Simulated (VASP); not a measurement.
# Ba2H3NO6: formation energy of a vacancy on the Ba site

Aim: the formation energy and local structure of a vacancy on the Ba site in Ba2H3NO6. The start is a cell from a database of measured crystal structures.

Method: PBE; plane waves and PAW (Ba_sv, O, N, H), in the first sound run; inputs show where later runs differ, in VASP 6.6.1.

## (1) The host crystal

Symmetry: P-62m, No. 189, hexagonal system. The conventional cell has a = 7.072 Å, b = 7.072 Å, c = 3.840 Å, α = 90.00°, β = 90.00°, γ = 120.00°. Nearest to Ba lie 9 O at 2.82 to 3.05 Å and 6 H at 3.10 Å. Nearest to O lie 1 H at 0.98 Å and 4 Ba at 2.82 Å. Nearest to O lie 1 N at 1.27 Å and 4 H at 2.72 Å and 2 Ba at 3.05 Å. Nearest to N lie 3 O at 1.27 Å. Nearest to H lie 5 O at 0.98 to 2.72 Å and 2 N at 2.93 Å and 4 Ba at 3.10 Å. Farther neighbours and most contacts between anions are not listed.

Structure file:

```
Ba O N H
1.0
     7.07207    0.00000    0.00000
    -3.53603    6.12459    0.00000
     0.00000    0.00000    3.83996
Ba O N H
2 6 1 3
Direct
  0.66667 0.33333 0.00000
  0.33333 0.66667 0.00000
  0.00000 0.45186 0.50000
  0.54814 0.54814 0.50000
  0.45186 0.00000 0.50000
  0.82052 0.00000 0.00000
  0.00000 0.82052 0.00000
  0.17948 0.17948 0.00000
  0.00000 0.00000 0.00000
  0.00000 0.31379 0.50000
  0.68621 0.68621 0.50000
  0.31379 0.00000 0.50000
```

## (2) Relax the host again, on a new basis

The volume changed by more than 5 %, so the plane waves of the start no longer fit; a second relaxation removes that error.

The input, INCAR:

```
SYSTEM = Ba2H3NO6
PREC = Normal
ENCUT = 520
EDIFF = 1E-05
NELM = 120
ISMEAR = 0
SIGMA = 0.05
LREAL = Auto
ALGO = Fast
GGA = PE
NBANDS = 44
LORBIT = 11
LWAVE = .FALSE.
LCHARG = .FALSE.
KPAR = 4
IBRION = 2
NSW = 30
ISIF = 3
EDIFFG = -0.03
POTIM = 0.4
```

The input, POSCAR:

```
Ba2H3NO6
1.0
    7.0720693552      0.0000000000      0.0000000000
   -3.5360346776      6.1245917190      0.0000000000
    0.0000000000      0.0000000000      3.8399582752
Ba O N H
2 6 1 3
Direct
    0.6666666667      0.3333333333      0.0000000000
    0.3333333333      0.6666666667      0.0000000000
    0.0000000000      0.4518617440      0.5000000000
    0.5481382560      0.5481382560      0.5000000000
    0.4518617440      0.0000000000      0.5000000000
    0.8205211142      0.0000000000      0.0000000000
    0.0000000000      0.8205211142      0.0000000000
    0.1794788858      0.1794788858      0.0000000000
    0.0000000000      0.0000000000      0.0000000000
    1.0000000000      0.3137930478      0.5000000000
    0.6862069522      0.6862069522      0.5000000000
    0.3137930478      0.0000000000      0.5000000000
```

The input, KPOINTS:

```
Automatic mesh
0
Gamma
3 3 4
0 0 0
```

Potentials, in the order of the species: Ba_sv, O, N and H (PBE family, release 64).

Launch:

```
> mpirun -np 4 vasp_std
```

Log:

```text
[banner, memory and clock lines left out]
running    4 mpi-ranks, on    1 nodes
 distrk:  each k-point on    1 cores,    4 groups
 distr:  one band on    1 cores,    1 groups

 POSCAR found type information on POSCAR BaO N H
 POSCAR found :  4 types and      12 ions
 LDA part: xc-table for (Slater+PW92), standard interpolation
 POSCAR, INCAR and KPOINTS ok, starting setup
 FFT: planning ... GRIDC
 FFT: planning ... GRID_SOFT
 FFT: planning ... GRID
 WAVECAR not read
 entering main loop
       N       E                     dE             d eps       ncg     rms          rms(c)
DAV:   1     0.420825336816E+03    0.42083E+03   -0.32314E+04   792   0.134E+03
DAV:   2    -0.497043376404E+02   -0.47053E+03   -0.44681E+03  1084   0.296E+02
DAV:   3    -0.792544654085E+02   -0.29550E+02   -0.29326E+02   972   0.806E+01
DAV:   4    -0.799812189306E+02   -0.72675E+00   -0.72565E+00  1252   0.107E+01
DAV:   5    -0.799874260913E+02   -0.62072E-02   -0.62059E-02   952   0.101E+00    0.191E+01
RMM:   6    -0.706844479011E+02    0.93030E+01   -0.35922E+01   792   0.224E+01    0.755E+00
RMM:   7    -0.706744369411E+02    0.10011E-01   -0.33723E+00   818   0.727E+00    0.505E+00
RMM:   8    -0.705075007896E+02    0.16694E+00   -0.90088E-01   819   0.491E+00    0.117E+00
RMM:   9    -0.704990020846E+02    0.84987E-02   -0.28828E-01   874   0.182E+00    0.508E-01
RMM:  10    -0.705028562699E+02   -0.38542E-02   -0.52666E-02   897   0.887E-01    0.178E-01
RMM:  11    -0.705045988312E+02   -0.17426E-02   -0.18318E-02   924   0.461E-01    0.118E-01
RMM:  12    -0.705049486350E+02   -0.34980E-03   -0.56059E-03   985   0.218E-01    0.498E-02
RMM:  13    -0.705051678795E+02   -0.21924E-03   -0.19970E-03   960   0.126E-01    0.414E-02
RMM:  14    -0.705052080816E+02   -0.40202E-04   -0.85799E-04   886   0.771E-02    0.114E-02
RMM:  15    -0.705052491294E+02   -0.41048E-04   -0.41438E-04   736   0.409E-02    0.640E-03
RMM:  16    -0.705052645165E+02   -0.15387E-04   -0.14107E-04   663   0.261E-02    0.524E-03
RMM:  17    -0.705052718921E+02   -0.73756E-05   -0.74096E-05   626   0.167E-02
   1 F= -.70505272E+02 E0= -.70505272E+02  d E =-.705053E+02
 curvature:   0.00 expect dE= 0.000E+00 dE for cont linesearch  0.000E+00
 trial: gam= 0.00000 g(F)=  0.112E-03 g(S)=  0.456E-03 ort = 0.000E+00 (trialstep = 0.100E+01)
 search vector abs. value=  0.568E-03
 reached required accuracy - stopping structural energy minimisation
```

Wall time 7.4 s (4 MPI ranks of AMD EPYC 9R45, shared host); peak memory 0.78 GiB; 28 s of CPU time.

Lines that name or quote the potential files are left out of all logs, and their timing lines are given in words.

OUTCAR, selected parts (step 2):

```text
ion  position               nearest neighbor table
   1  0.667  0.333  0.000-   3 2.82   3 2.82   5 2.82   5 2.82   4 2.82   4 2.82   6 3.05   7 3.05
                             8 3.05   2 4.08   2 4.08   2 4.08
   2  0.333  0.667  0.000-   5 2.82   5 2.82   3 2.82   3 2.82   4 2.82   4 2.82   7 3.05   6 3.05
                             8 3.05   1 4.08   1 4.08   1 4.08
   3  0.000  0.452  0.500-  10 0.98   1 2.82   1 2.82   2 2.82   2 2.82
   4  0.548  0.548  0.500-  11 0.98   2 2.82   2 2.82   1 2.82   1 2.82
   5  0.452  0.000  0.500-  12 0.98   2 2.82   2 2.82   1 2.82   1 2.82
   6  0.821  0.000  0.000-   9 1.27   1 3.05   2 3.05
   7  0.000  0.821  0.000-   9 1.27   2 3.05   1 3.05
   8  0.179  0.179  0.000-   9 1.27   1 3.05   2 3.05
   9  0.000  0.000  0.000-   6 1.27   7 1.27   8 1.27
  10  0.000  0.314  0.500-   3 0.98
  11  0.686  0.686  0.500-   4 0.98
  12  0.314  0.000  0.500-   5 0.98

  LATTYP: Found a hexagonal cell.
 ALAT       =     7.0720693552
 C/A-ratio  =     0.5429752004

 Subroutine GETGRP returns: Found 12 space group operations
 (whereof 12 operations were pure point group operations)

The static configuration has the point symmetry D_3h.

 Found      9 irreducible k-points:

   k-points           NKPTS =      9   k-points in BZ     NKDIM =      9   number of bands    NBANDS=     44

   dimension x,y,z NGX =    40 NGY =   40 NGZ =   24
   dimension x,y,z NGXF=    80 NGYF=   80 NGZF=   48

   ENCUT  =  520.0 eV  38.22 Ry    6.18 a.u.  13.15 13.15  7.14*2*pi/ulx,y,z

   NELECT =      64.0000    total number of electrons

 k-points in reciprocal lattice and weights: Automatic mesh
   0.00000000  0.00000000  0.00000000       0.028
   0.33333333  0.00000000  0.00000000       0.167
   0.33333333  0.33333333  0.00000000       0.056
   0.00000000  0.00000000  0.25000000       0.056
   0.33333333  0.00000000  0.25000000       0.333
   0.33333333  0.33333333  0.25000000       0.111
   0.00000000  0.00000000  0.50000000       0.028
   0.33333333  0.00000000  0.50000000       0.167
   0.33333333  0.33333333  0.50000000       0.056

 average (electrostatic) potential at core
       1 -37.0416       2 -37.0416       3 -72.9959       4 -72.9959       5 -72.9959
       6 -75.5874       7 -75.5874       8 -75.5874       9 -74.3727      10 -37.7741
      11 -37.7741      12 -37.7741

 E-fermi :   0.0524

 k-point     1 :       0.0000    0.0000    0.0000
  band No.  band energies     occupation
    ...
     28      -0.8741      2.00000
     29      -0.7167      2.00000
     30      -0.2868      2.00000
     31      -0.2868      2.00000
     32      -0.1641      2.00000
     33       3.1244      0.00000
     34       4.3802      0.00000
     35       4.8042      0.00000
     36       6.5142      0.00000
     37       6.5145      0.00000
    ...

 k-point     2 :       0.3333    0.0000    0.0000
  band No.  band energies     occupation
    ...
     28      -0.7533      2.00000
     29      -0.7209      2.00000
     30      -0.6116      2.00000
     31      -0.3012      2.00000
     32      -0.2577      2.00000
     33       3.0803      0.00000
     34       5.0450      0.00000
     35       5.2571      0.00000
     36       6.0784      0.00000
     37       6.1996      0.00000
    ...

 k-point     3 :       0.3333    0.3333    0.0000
  band No.  band energies     occupation
    ...
     28      -0.8787      2.00000
     29      -0.7564      2.00000
     30      -0.4886      2.00000
     31      -0.4886      2.00000
     32      -0.2385      2.00000
     33       3.0603      0.00000
     34       5.3891      0.00000
     35       5.6650      0.00000
     36       5.6650      0.00000
     37       6.0514      0.00000
    ...

  Total       -0.0894104     -0.0894104      0.3547461      0.0000000      0.0000000      0.0000000
  in kB       -0.8612886     -0.8612886      3.4172603      0.0000000      0.0000000      0.0000000
  external PRESSURE =       0.5648944 kB  Pullay stress =       0.0000000 kB

  energy-cutoff  :      520.00
  volume of cell :      166.32
      direct lattice vectors                 reciprocal lattice vectors
     7.072069355  0.000000000  0.000000000     0.141401328  0.081638095  0.000000000
    -3.536034678  6.124591719  0.000000000     0.000000000  0.163276190  0.000000000
     0.000000000  0.000000000  3.839958275     0.000000000  0.000000000  0.260419496

 POSITION                                       TOTAL-FORCE (eV/Angst)
 -----------------------------------------------------------------------------------
      3.53603      2.04153      0.00000         0.000000     -0.000000      0.000000
     -0.00000      4.08306      0.00000         0.000000     -0.000000      0.000000
     -1.59780      2.76747      1.91998         0.012559     -0.021752      0.000000
      1.93824      3.35712      1.91998         0.012559      0.021752     -0.000000
      3.19560      0.00000      1.91998        -0.025117     -0.000000      0.000000
      5.80278      0.00000      0.00000         0.016516     -0.000000      0.000000
     -2.90139      5.02536      0.00000        -0.008258      0.014304     -0.000000
      0.63464      1.09923      0.00000        -0.008258     -0.014304     -0.000000
      0.00000      0.00000      0.00000         0.000000     -0.000000      0.000000
     -1.10958      1.92185      1.91998         0.003954     -0.006849     -0.000000
      2.42645      4.20274      1.91998         0.003954      0.006849      0.000000
      2.21917      0.00000      1.91998        -0.007909     -0.000000      0.000000
 -----------------------------------------------------------------------------------
    total drift:                                0.000153      0.000265      0.000001

  FREE ENERGIE OF THE ION-ELECTRON SYSTEM (eV)
  ---------------------------------------------------
  free  energy   TOTEN  =       -70.5052718921 eV

  energy  without entropy=      -70.5052718921  energy(sigma->0) =      -70.50527189

 reached required accuracy - stopping structural energy minimisation

 total charge
# of ion       s       p       d       tot
------------------------------------------
    1        2.002   5.636   0.241   7.879
    2        2.002   5.636   0.241   7.879
    3        1.559   3.521   0.000   5.080
    4        1.559   3.521   0.000   5.080
    5        1.559   3.521   0.000   5.080
    6        1.586   3.484   0.000   5.070
    7        1.586   3.484   0.000   5.070
    8        1.586   3.484   0.000   5.070
    9        1.211   2.590   0.000   3.801
   10        0.628   0.121   0.000   0.748
   11        0.628   0.121   0.000   0.748
   12        0.628   0.121   0.000   0.748
--------------------------------------------------
tot         16.532  35.240   0.483  52.255

[... 3 further parts left out ...]
```

CONTCAR:

```
Ba2H3NO6
   1.00000000000000
     7.0720693552000000    0.0000000000000000    0.0000000000000000
    -3.5360346776000000    6.1245917189999997    0.0000000000000000
     0.0000000000000000    0.0000000000000000    3.8399582751999999
  Ba              O               N               H
     2     6     1     3
Direct
     0.6666666667000030    0.3333333332999970    0.0000000000000000
     0.3333333332999970    0.6666666667000030    0.0000000000000000
     0.0000000000000000    0.4518617439999986    0.5000000000000000
     0.5481382560000014    0.5481382560000014    0.5000000000000000
     0.4518617439999986    0.0000000000000000    0.5000000000000000
     0.8205211141999982    0.0000000000000000    0.0000000000000000
     0.0000000000000000    0.8205211141999982    0.0000000000000000
     0.1794788858000018    0.1794788858000018    0.0000000000000000
     0.0000000000000000    0.0000000000000000    0.0000000000000000
     0.0000000000000000    0.3137930477999973    0.5000000000000000
     0.6862069522000027    0.6862069522000027    0.5000000000000000
     0.3137930477999973    0.0000000000000000    0.5000000000000000
```

The gap is read on the k-mesh alone, so it is an upper bound where the band edges lie off the mesh. Harder data sets than Ba_sv exist (the GW ones), and pressures, volumes and forces can shift noticeably with them. The run keeps the 12 symmetry operations of its start, so it cannot find a distortion of lower symmetry.

Little changed from the start: no atom moved by 0.005 Å and no cell edge by 0.1 %.

A gap read on the k-mesh alone can miss the band edges.

Numbers from this step:

```
electronic cycles                               : 17
electrons                                       : 64
free energy (TOTEN)                             : -70.5053 eV
Fermi energy                                    : 0.0524 eV
labelled metallic, from the levels on this mesh : no
gap on the k-mesh                               : 2.841 eV
least direct gap on the k-mesh                  : 2.847 eV
```

The start already met the threshold, so nothing moved.

(Part 1 of 11 ends here.)

[Lines on the potential files, build, host, timing and source positions are cut from VASP's logs without a mark.]

[Logs are printed without paths, hosts, clocks, repeated set-up lines and the standing remarks that a program may print on its own settings, such as how far it seeks lower states.]

[Hosts, paths, dates, database ids (printed as entryN), source tags and the programs' standing remarks are cut or masked in the printed files.]

[In band tables of VASP the shares of atoms and orbitals are scaled to a sum of 1 inside the atoms' spheres.]

[Runs that stopped without an error message from VASP are left out.]
